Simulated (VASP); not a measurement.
## CsCaF3: what each functional gives for the gap

How does the band gap of CsCaF3 depend on the functional? The starting structure is a computed structure from the Materials Project. Cell and atoms stay as given. Meshes and data sets differ where the inputs say so.

Calculated with VASP 6.6.1; Kohn-Sham DFT with plane waves and PAW; LDA, PBE, r2SCAN, TB-mBJ, LDA + spin-orbit coupling, r2SCAN + spin-orbit coupling, TB-mBJ + spin-orbit coupling and HSE06.

**1. Starting point**

It takes space group Pm-3m (No. 221, cubic). The conventional cell has a = 4.521 Å, b = 4.521 Å, c = 4.521 Å, α = 90.00°, β = 90.00°, γ = 90.00°. Nearest to Cs lie 12 F at 3.20 Å. Nearest to Ca lie 6 F at 2.26 Å. Nearest to F lie 2 Ca at 2.26 Å and 4 Cs at 3.20 Å. Farther neighbours and most contacts between anions are not listed.

**2. Bands with LDA**

LDA, the lowest rung, knows the local density alone.

Contents of INCAR:

```
SYSTEM = CsCaF3
PREC = Accurate
ENCUT = 460
EDIFF = 1E-06
NELM = 100
ISMEAR = 0
SIGMA = 0.03
LREAL = .FALSE.
ALGO = Normal
GGA = CA
NBANDS = 35
LORBIT = 11
LWAVE = .FALSE.
LCHARG = .FALSE.
KPAR = 8
LASPH = .TRUE.
```

Contents of POSCAR:

```
CsCaF3
1.0
    4.5205310300      0.0000000000      0.0000000000
    0.0000000000      4.5205310300      0.0000000000
    0.0000000000      0.0000000000      4.5205310300
Cs Ca F
1 1 3
Direct
    0.0000000000      0.0000000000      0.0000000000
    0.5000000000      0.5000000000      0.5000000000
    0.5000000000      0.5000000000      0.0000000000
    0.5000000000      0.0000000000      0.5000000000
    0.0000000000      0.5000000000      0.5000000000
```

Contents of KPOINTS:

```
Automatic mesh
0
Gamma
6 6 6
0 0 0
```

Contents of KPOINTS_OPT:

```
Line mode
8
Line-mode
Reciprocal
  0.00000000   0.00000000   0.00000000 GAMMA
  0.00000000   0.50000000   0.00000000 X

  0.00000000   0.50000000   0.00000000 X
  0.50000000   0.50000000   0.00000000 M

  0.50000000   0.50000000   0.00000000 M
  0.00000000   0.00000000   0.00000000 GAMMA

  0.00000000   0.00000000   0.00000000 GAMMA
  0.50000000   0.50000000   0.50000000 R

  0.50000000   0.50000000   0.50000000 R
  0.00000000   0.50000000   0.00000000 X

  0.50000000   0.50000000   0.00000000 M
  0.50000000   0.50000000   0.50000000 R
```

The projector-augmented-wave data sets are Cs_sv, Ca_sv and F (LDA family, release 64).

Command:

```bash
mpirun -np 8 vasp_std
```

The log of the run:

```text
[banner, memory and clock lines left out]
running    8 mpi-ranks, on    1 nodes
 distrk:  each k-point on    1 cores,    8 groups
 distr:  one band on    1 cores,    1 groups

 POSCAR found type information on POSCAR CsCaF
 POSCAR found :  3 types and       5 ions
|                                                                             |
|           W    W    AA    RRRRR   N    N  II  N    N   GGGG   !!!           |
|           W    W   A  A   R    R  NN   N  II  NN   N  G    G  !!!           |
|           W    W  A    A  R    R  N N  N  II  N N  N  G       !!!           |
|           W WW W  AAAAAA  RRRRR   N  N N  II  N  N N  G  GGG   !            |
|           WW  WW  A    A  R   R   N   NN  II  N   NN  G    G                |
|           W    W  A    A  R    R  N    N  II  N    N   GGGG   !!!           |
|                                                                             |
|     For optimal performance we recommend to set                             |
|       NCORE = 2 up to number-of-cores-per-socket                            |
|     NCORE specifies how many cores store one orbital (NPAR=cpu/NCORE).      |
|     This setting can greatly improve the performance of VASP for DFT.       |
|     The default, NCORE=1 might be grossly inefficient on modern             |
|     multi-core architectures or massively parallel machines. Do your        |
|     Unfortunately you need to use the default for GW and RPA                |
|     calculations (for HF NCORE is supported but not extensively tested      |
|     yet).                                                                   |
|                                                                             |

 LDA part: xc-table for (Slater(with rela. corr.)+CA(PZ))
 , standard interpolation
 POSCAR, INCAR and KPOINTS ok, starting setup
 FFT: planning ... GRIDC
 FFT: planning ... GRID_SOFT
 FFT: planning ... GRID
 WAVECAR not read
 entering main loop
       N       E                     dE             d eps       ncg     rms          rms(c)
DAV:   1     0.305794127163E+03    0.30579E+03   -0.19603E+04  1400   0.101E+03
DAV:   2    -0.996426536017E+01   -0.31576E+03   -0.30328E+03  1674   0.283E+02
DAV:   3    -0.298913527875E+02   -0.19927E+02   -0.19804E+02  1841   0.718E+01
DAV:   4    -0.306892650876E+02   -0.79791E+00   -0.79404E+00  2178   0.871E+00
DAV:   5    -0.306973591588E+02   -0.80941E-02   -0.80937E-02  1755   0.814E-01    0.960E+00
DAV:   6    -0.281080307247E+02    0.25893E+01   -0.68208E+00  1503   0.186E+01    0.356E+00
DAV:   7    -0.280223631748E+02    0.85668E-01   -0.95638E-01  1576   0.481E+00    0.225E+00
DAV:   8    -0.279304889579E+02    0.91874E-01   -0.17903E-01  1622   0.314E+00    0.595E-01
DAV:   9    -0.279213225001E+02    0.91665E-02   -0.36253E-02  1793   0.121E+00    0.183E-01
DAV:  10    -0.279213719882E+02   -0.49488E-04   -0.37520E-03  1601   0.399E-01    0.538E-02
DAV:  11    -0.279212391899E+02    0.13280E-03   -0.21183E-04  1749   0.102E-01    0.159E-02
DAV:  12    -0.279212401576E+02   -0.96770E-06   -0.95177E-05  1704   0.544E-02    0.157E-02
DAV:  13    -0.279212360856E+02    0.40720E-05   -0.11790E-05  1712   0.192E-02    0.536E-03
DAV:  14    -0.279212358822E+02    0.20343E-06   -0.10281E-06  1106   0.663E-03
   1 F= -.27921236E+02 E0= -.27921236E+02  d E =-.196413E-35
 Start KPOINTS_OPT (optional k-point list driver)
k-point batch [1-20\48]
       N       E                     dE             ncg
DAV:   1    -0.230635953154E+04   -0.16803E+05     1400
DAV:   2    -0.824991665360E+04   -0.59436E+04     1712
DAV:   3    -0.861873296884E+04   -0.36882E+03     1793
DAV:   4    -0.863419715451E+04   -0.15464E+02     2242
DAV:   5    -0.863431730918E+04   -0.12015E+00     1699
DAV:   6    -0.863431846911E+04   -0.11599E-02     1772
DAV:   7    -0.863431848687E+04   -0.17761E-04     1600
DAV:   8    -0.863431848744E+04   -0.56769E-06     1245
[...]
k-point batch [41-48\48]
       N       E                     dE             ncg
DAV:   1     0.124787899751E+05   -0.10379E+05      560
DAV:   2     0.100034494771E+05   -0.24753E+04      702
DAV:   3     0.984669127055E+04   -0.15676E+03      791
DAV:   4     0.984229478662E+04   -0.43965E+01      818
DAV:   5     0.984221494920E+04   -0.79837E-01      717
DAV:   6     0.984221388435E+04   -0.10648E-02      732
DAV:   7     0.984221387808E+04   -0.62687E-05      710
DAV:   8     0.984221387801E+04   -0.70053E-07      441
```

It took 23 s on 8 MPI ranks of AMD EPYC 7R43, shared host; peak memory 1.5 GiB.

Lines that name or quote the potential files are left out of all logs, and their timing lines are given in words.

From OUTCAR (step 2):

```text
ion  position               nearest neighbor table
   1  0.000  0.000  0.000-
   2  0.500  0.500  0.500-   3 2.26   4 2.26   5 2.26   3 2.26   4 2.26   5 2.26
   3  0.500  0.500  0.000-   2 2.26   2 2.26
   4  0.500  0.000  0.500-   2 2.26   2 2.26
   5  0.000  0.500  0.500-   2 2.26   2 2.26

  LATTYP: Found a simple cubic cell.
 ALAT       =     4.5205310300

 Subroutine GETGRP returns: Found 48 space group operations
 (whereof 48 operations were pure point group operations)

The static configuration has the point symmetry O_h .

 Found     20 irreducible k-points:

   k-points           NKPTS =     20   k-points in BZ     NKDIM =     20   number of bands    NBANDS=     35

   dimension x,y,z NGX =    32 NGY =   32 NGZ =   32
   dimension x,y,z NGXF=    64 NGYF=   64 NGZF=   64

   ENCUT  =  460.0 eV  33.81 Ry    5.81 a.u.   7.91  7.91  7.91*2*pi/ulx,y,z

   NELECT =      40.0000    total number of electrons

 k-points in reciprocal lattice and weights: Automatic mesh
   0.00000000  0.00000000  0.00000000       0.005
   0.16666667  0.00000000  0.00000000       0.028
   0.33333333  0.00000000  0.00000000       0.028
   0.50000000  0.00000000  0.00000000       0.014
   0.16666667  0.16666667  0.00000000       0.056
   0.33333333  0.16666667  0.00000000       0.111
   0.50000000  0.16666667  0.00000000       0.056
   0.33333333  0.33333333  0.00000000       0.056
   0.50000000  0.33333333  0.00000000       0.056
[...]
0.50000000  0.50000000  0.33333333       0.028
   0.50000000  0.50000000  0.50000000       0.005

 average (electrostatic) potential at core
       1 -47.6994       2 -46.0252       3 -77.0992       4 -77.0992       5 -77.0992

 E-fermi :  -1.7704

 k-point     1 :       0.0000    0.0000    0.0000
  band No.  band energies     occupation
    ...
     16      -2.4224      2.00000
     17      -2.4224      2.00000
     18      -2.0513      2.00000
     19      -2.0513      2.00000
     20      -2.0513      2.00000
     21       4.7864      0.00000
     22       5.9474      0.00000
     23       5.9474      0.00000
     24       6.3418      0.00000
     25       6.3418      0.00000
    ...

 k-point     2 :       0.1667    0.0000    0.0000
  band No.  band energies     occupation
    ...
     16      -2.4556      2.00000
     17      -2.4556      2.00000
     18      -2.2632      2.00000
     19      -2.0981      2.00000
     20      -2.0981      2.00000
     21       5.2051      0.00000
     22       6.1607      0.00000
     23       6.3367      0.00000
     24       6.4395      0.00000
     25       6.5622      0.00000
    ...

 k-point     3 :       0.3333    0.0000    0.0000
  band No.  band energies     occupation
    ...
     16      -2.5468      2.00000
     17      -2.4566      2.00000
     18      -2.4566      2.00000
     19      -2.2053      2.00000
     20      -2.2053      2.00000
     21       6.0254      0.00000
     22       6.6482      0.00000
     23       6.6718      0.00000
     24       7.0862      0.00000
     25       7.0862      0.00000
    ...

  Total       -2.8148364     -2.8148364     -2.8148364      0.0000000      0.0000000     -0.0000000
  in kB      -48.8197307    -48.8197307    -48.8197307      0.0000000      0.0000000     -0.0000000
  external PRESSURE =     -48.8197307 kB  Pullay stress =       0.0000000 kB

  energy-cutoff  :      460.00
  volume of cell :       92.38
      direct lattice vectors                 reciprocal lattice vectors
     4.520531030  0.000000000  0.000000000     0.221212949  0.000000000  0.000000000
     0.000000000  4.520531030  0.000000000     0.000000000  0.221212949  0.000000000
     0.000000000  0.000000000  4.520531030     0.000000000  0.000000000  0.221212949

 POSITION                                       TOTAL-FORCE (eV/Angst)
 -----------------------------------------------------------------------------------
      0.00000      0.00000      0.00000         0.000000      0.000000      0.000000
      2.26027      2.26027      2.26027         0.000000      0.000000      0.000000
      2.26027      2.26027      0.00000         0.000000      0.000000      0.000000
      2.26027      0.00000      2.26027         0.000000      0.000000      0.000000
      0.00000      2.26027      2.26027         0.000000      0.000000      0.000000
 -----------------------------------------------------------------------------------
    total drift:                                0.000000     -0.000000     -0.000000

  FREE ENERGIE OF THE ION-ELECTRON SYSTEM (eV)
  ---------------------------------------------------
  free  energy   TOTEN  =       -27.9212358822 eV

  energy  without entropy=      -27.9212358822  energy(sigma->0) =      -27.92123588

 total charge
# of ion       s       p       d       tot
------------------------------------------
    1        1.830   4.689   0.031   6.551
    2        2.028   5.871   0.261   8.160
    3        1.734   4.343   0.000   6.077
    4        1.734   4.343   0.000   6.077
    5        1.734   4.343   0.000   6.077
--------------------------------------------------
tot          9.061  23.590   0.292  32.943

[... 3 further parts left out ...]
```

At this level the cell is under a tension of 4.9 GPa, so at these settings it is away from equilibrium.

LDA gives a least gap of 6.815 eV, and a least direct gap of 6.838 eV.

**3. Bands with PBE**

PBE, the usual starting point, adds the gradient of the density.

Changes to INCAR since step 2:

```diff
@@ -9,3 +9,3 @@
 ALGO = Normal
-GGA = CA
+GGA = PE
 NBANDS = 35
```

POSCAR is that of step 2.

KPOINTS is that of step 2.

KPOINTS_OPT is that of step 2.

The projector-augmented-wave data sets are Cs_sv, Ca_sv and F (PBE family, release 64).

Command:

```bash
mpirun -np 8 vasp_std
```

The log of the run:

```text
[banner, memory and clock lines left out]
running    8 mpi-ranks, on    1 nodes
[...]
[... a notice as in an earlier step ...]

 LDA part: xc-table for (Slater+PW92), standard interpolation
 POSCAR, INCAR and KPOINTS ok, starting setup
[...]
entering main loop
       N       E                     dE             d eps       ncg     rms          rms(c)
DAV:   1     0.312185194479E+03    0.31219E+03   -0.19572E+04  1400   0.101E+03
DAV:   2    -0.744149139065E+01   -0.31963E+03   -0.30716E+03  1693   0.285E+02
DAV:   3    -0.275056979635E+02   -0.20064E+02   -0.19942E+02  1796   0.721E+01
DAV:   4    -0.284048697006E+02   -0.89917E+00   -0.89521E+00  2269   0.890E+00
[...]
DAV:  12    -0.255226796605E+02   -0.10078E-04   -0.75335E-05  1660   0.485E-02    0.129E-02
DAV:  13    -0.255226774840E+02    0.21765E-05   -0.72185E-06  1699   0.151E-02    0.471E-03
DAV:  14    -0.255226771856E+02    0.29840E-06   -0.68911E-07  1195   0.636E-03
   1 F= -.25522677E+02 E0= -.25522677E+02  d E =-.516523E-38
 Start KPOINTS_OPT (optional k-point list driver)
k-point batch [1-20\48]
       N       E                     dE             ncg
DAV:   1    -0.207102767467E+04   -0.16568E+05     1400
DAV:   2    -0.810286079669E+04   -0.60318E+04     1712
DAV:   3    -0.847741647509E+04   -0.37456E+03     1791
DAV:   4    -0.849340041309E+04   -0.15984E+02     2309
DAV:   5    -0.849352234479E+04   -0.12193E+00     1683
DAV:   6    -0.849352352574E+04   -0.11809E-02     1793
DAV:   7    -0.849352353939E+04   -0.13653E-04     1584
DAV:   8    -0.849352353968E+04   -0.29265E-06     1228
[...]
k-point batch [41-48\48]
       N       E                     dE             ncg
DAV:   1     0.125704740020E+05   -0.10288E+05      560
DAV:   2     0.100630581817E+05   -0.25074E+04      702
DAV:   3     0.990461584012E+04   -0.15844E+03      762
DAV:   4     0.989925816605E+04   -0.53577E+01      855
DAV:   5     0.989918915251E+04   -0.69014E-01      696
DAV:   6     0.989918865798E+04   -0.49453E-03      721
DAV:   7     0.989918864882E+04   -0.91625E-05      697
DAV:   8     0.989918864844E+04   -0.37768E-06      443
```

It took 20 s on 8 MPI ranks; peak memory 1.7 GiB.

OUTCAR, selected parts (step 3):

```text
  Total        0.6435833      0.6435833      0.6435833      0.0000000     -0.0000000      0.0000000
  in kB       11.1621279     11.1621279     11.1621279      0.0000000     -0.0000000      0.0000000
  external PRESSURE =      11.1621279 kB  Pullay stress =       0.0000000 kB

  FREE ENERGIE OF THE ION-ELECTRON SYSTEM (eV)
  ---------------------------------------------------
  free  energy   TOTEN  =       -25.5226771856 eV

  energy  without entropy=      -25.5226771856  energy(sigma->0) =      -25.52267719

[... 3 parts as in an earlier step ...]

[... 1 further part left out ...]
[key lines of the parts left out:]
E-fermi :  -1.4258
```

PBE gives a least gap of 7.155 eV, and a least direct gap of 7.187 eV. The least gap is +0.340 eV from that of LDA.

**4. Bands with r2SCAN**

r2SCAN adds the kinetic-energy density, costs more than a GGA and is run with LASPH.

Changes to INCAR since step 3:

```diff
@@ -9,3 +9,4 @@
 ALGO = Normal
-GGA = PE
+METAGGA = R2SCAN
+LASPH = .TRUE.
 NBANDS = 35
@@ -15,2 +16 @@
 KPAR = 8
-LASPH = .TRUE.
```

POSCAR is that of step 3.

KPOINTS is that of step 3.

KPOINTS_OPT is that of step 3.

Command:

```bash
mpirun -np 8 vasp_std
```

The log of the run:

```text
[banner, memory and clock lines left out]
running    8 mpi-ranks, on    1 nodes
[...]
[... a notice as in an earlier step ...]

|                                                                             |
|               ----> ADVICE to this user running VASP <----                  |
|                                                                             |
|     You enforced a specific xc type in the INCAR file but a different       |
|     [... a line on the potential file left out ...]
|     I HOPE YOU KNOW WHAT YOU ARE DOING!                                     |
|                                                                             |

 LDA part: xc-table for (None), standard interpolation
 POSCAR, INCAR and KPOINTS ok, starting setup
[...]
entering main loop
       N       E                     dE             d eps       ncg     rms          rms(c)
DAV:   1     0.276837700708E+03    0.27684E+03   -0.19985E+04  1400   0.103E+03
DAV:   2    -0.518571079955E+02   -0.32869E+03   -0.31582E+03  1677   0.293E+02
[...]
DAV:  14    -0.600316069849E+02    0.18111E-05   -0.98802E-06  1589   0.202E-02    0.590E-03
DAV:  15    -0.600316062792E+02    0.70568E-06   -0.25463E-06  1360   0.101E-02
   1 F= -.60031606E+02 E0= -.60031606E+02  d E =-.196040E-21
 Start KPOINTS_OPT (optional k-point list driver)
k-point batch [1-20\48]
       N       E                     dE             ncg
DAV:   1    -0.247252457035E+04   -0.16969E+05     1400
DAV:   2    -0.876673630681E+04   -0.62942E+04     1712
DAV:   3    -0.914807958046E+04   -0.38134E+03     1780
DAV:   4    -0.916434052843E+04   -0.16261E+02     2289
DAV:   5    -0.916447498542E+04   -0.13446E+00     1678
DAV:   6    -0.916447691666E+04   -0.19312E-02     1796
DAV:   7    -0.916447693437E+04   -0.17718E-04     1588
DAV:   8    -0.916447693476E+04   -0.38615E-06     1247
[...]
k-point batch [41-48\48]
       N       E                     dE             ncg
DAV:   1     0.124122832467E+05   -0.10446E+05      560
DAV:   2     0.979746802535E+04   -0.26148E+04      702
DAV:   3     0.963651309809E+04   -0.16095E+03      764
DAV:   4     0.963125030441E+04   -0.52628E+01      858
DAV:   5     0.963117554177E+04   -0.74763E-01      685
DAV:   6     0.963117500023E+04   -0.54153E-03      767
DAV:   7     0.963117499424E+04   -0.59960E-05      675
DAV:   8     0.963117499415E+04   -0.89649E-07      468
```

Elapsed: 69 s, on 8 MPI ranks; peak memory 1.8 GiB; 8.3 min of CPU time.

OUTCAR, selected parts (step 4):

```text
  Total       -0.4242579     -0.4242579     -0.4242579      0.0000000      0.0000000     -0.0000000
  in kB       -7.3582104     -7.3582104     -7.3582104      0.0000000      0.0000000     -0.0000000
  external PRESSURE =      -7.3582104 kB  Pullay stress =       0.0000000 kB

  FREE ENERGIE OF THE ION-ELECTRON SYSTEM (eV)
  ---------------------------------------------------
  free  energy   TOTEN  =       -60.0316062792 eV

  energy  without entropy=      -60.0316062792  energy(sigma->0) =      -60.03160628

[... 3 parts as in an earlier step ...]

[... 1 further part left out ...]
[key lines of the parts left out:]
E-fermi :  -2.0465
```

r2SCAN gives a least gap of 8.007 eV, and a least direct gap of 8.032 eV. The least gap is +1.192 eV from that of LDA.

(Continued in part 2 of 3.)

[Lines on the potential files, build, host, timing and source positions are cut from VASP's logs without a mark.]

[Logs are printed without paths, hosts, clocks, repeated set-up lines and the standing remarks that a program may print on its own settings, such as how far it seeks lower states.]

[Hosts, paths, dates, database ids (printed as entryN), source tags and the programs' standing remarks are cut or masked in the printed files.]
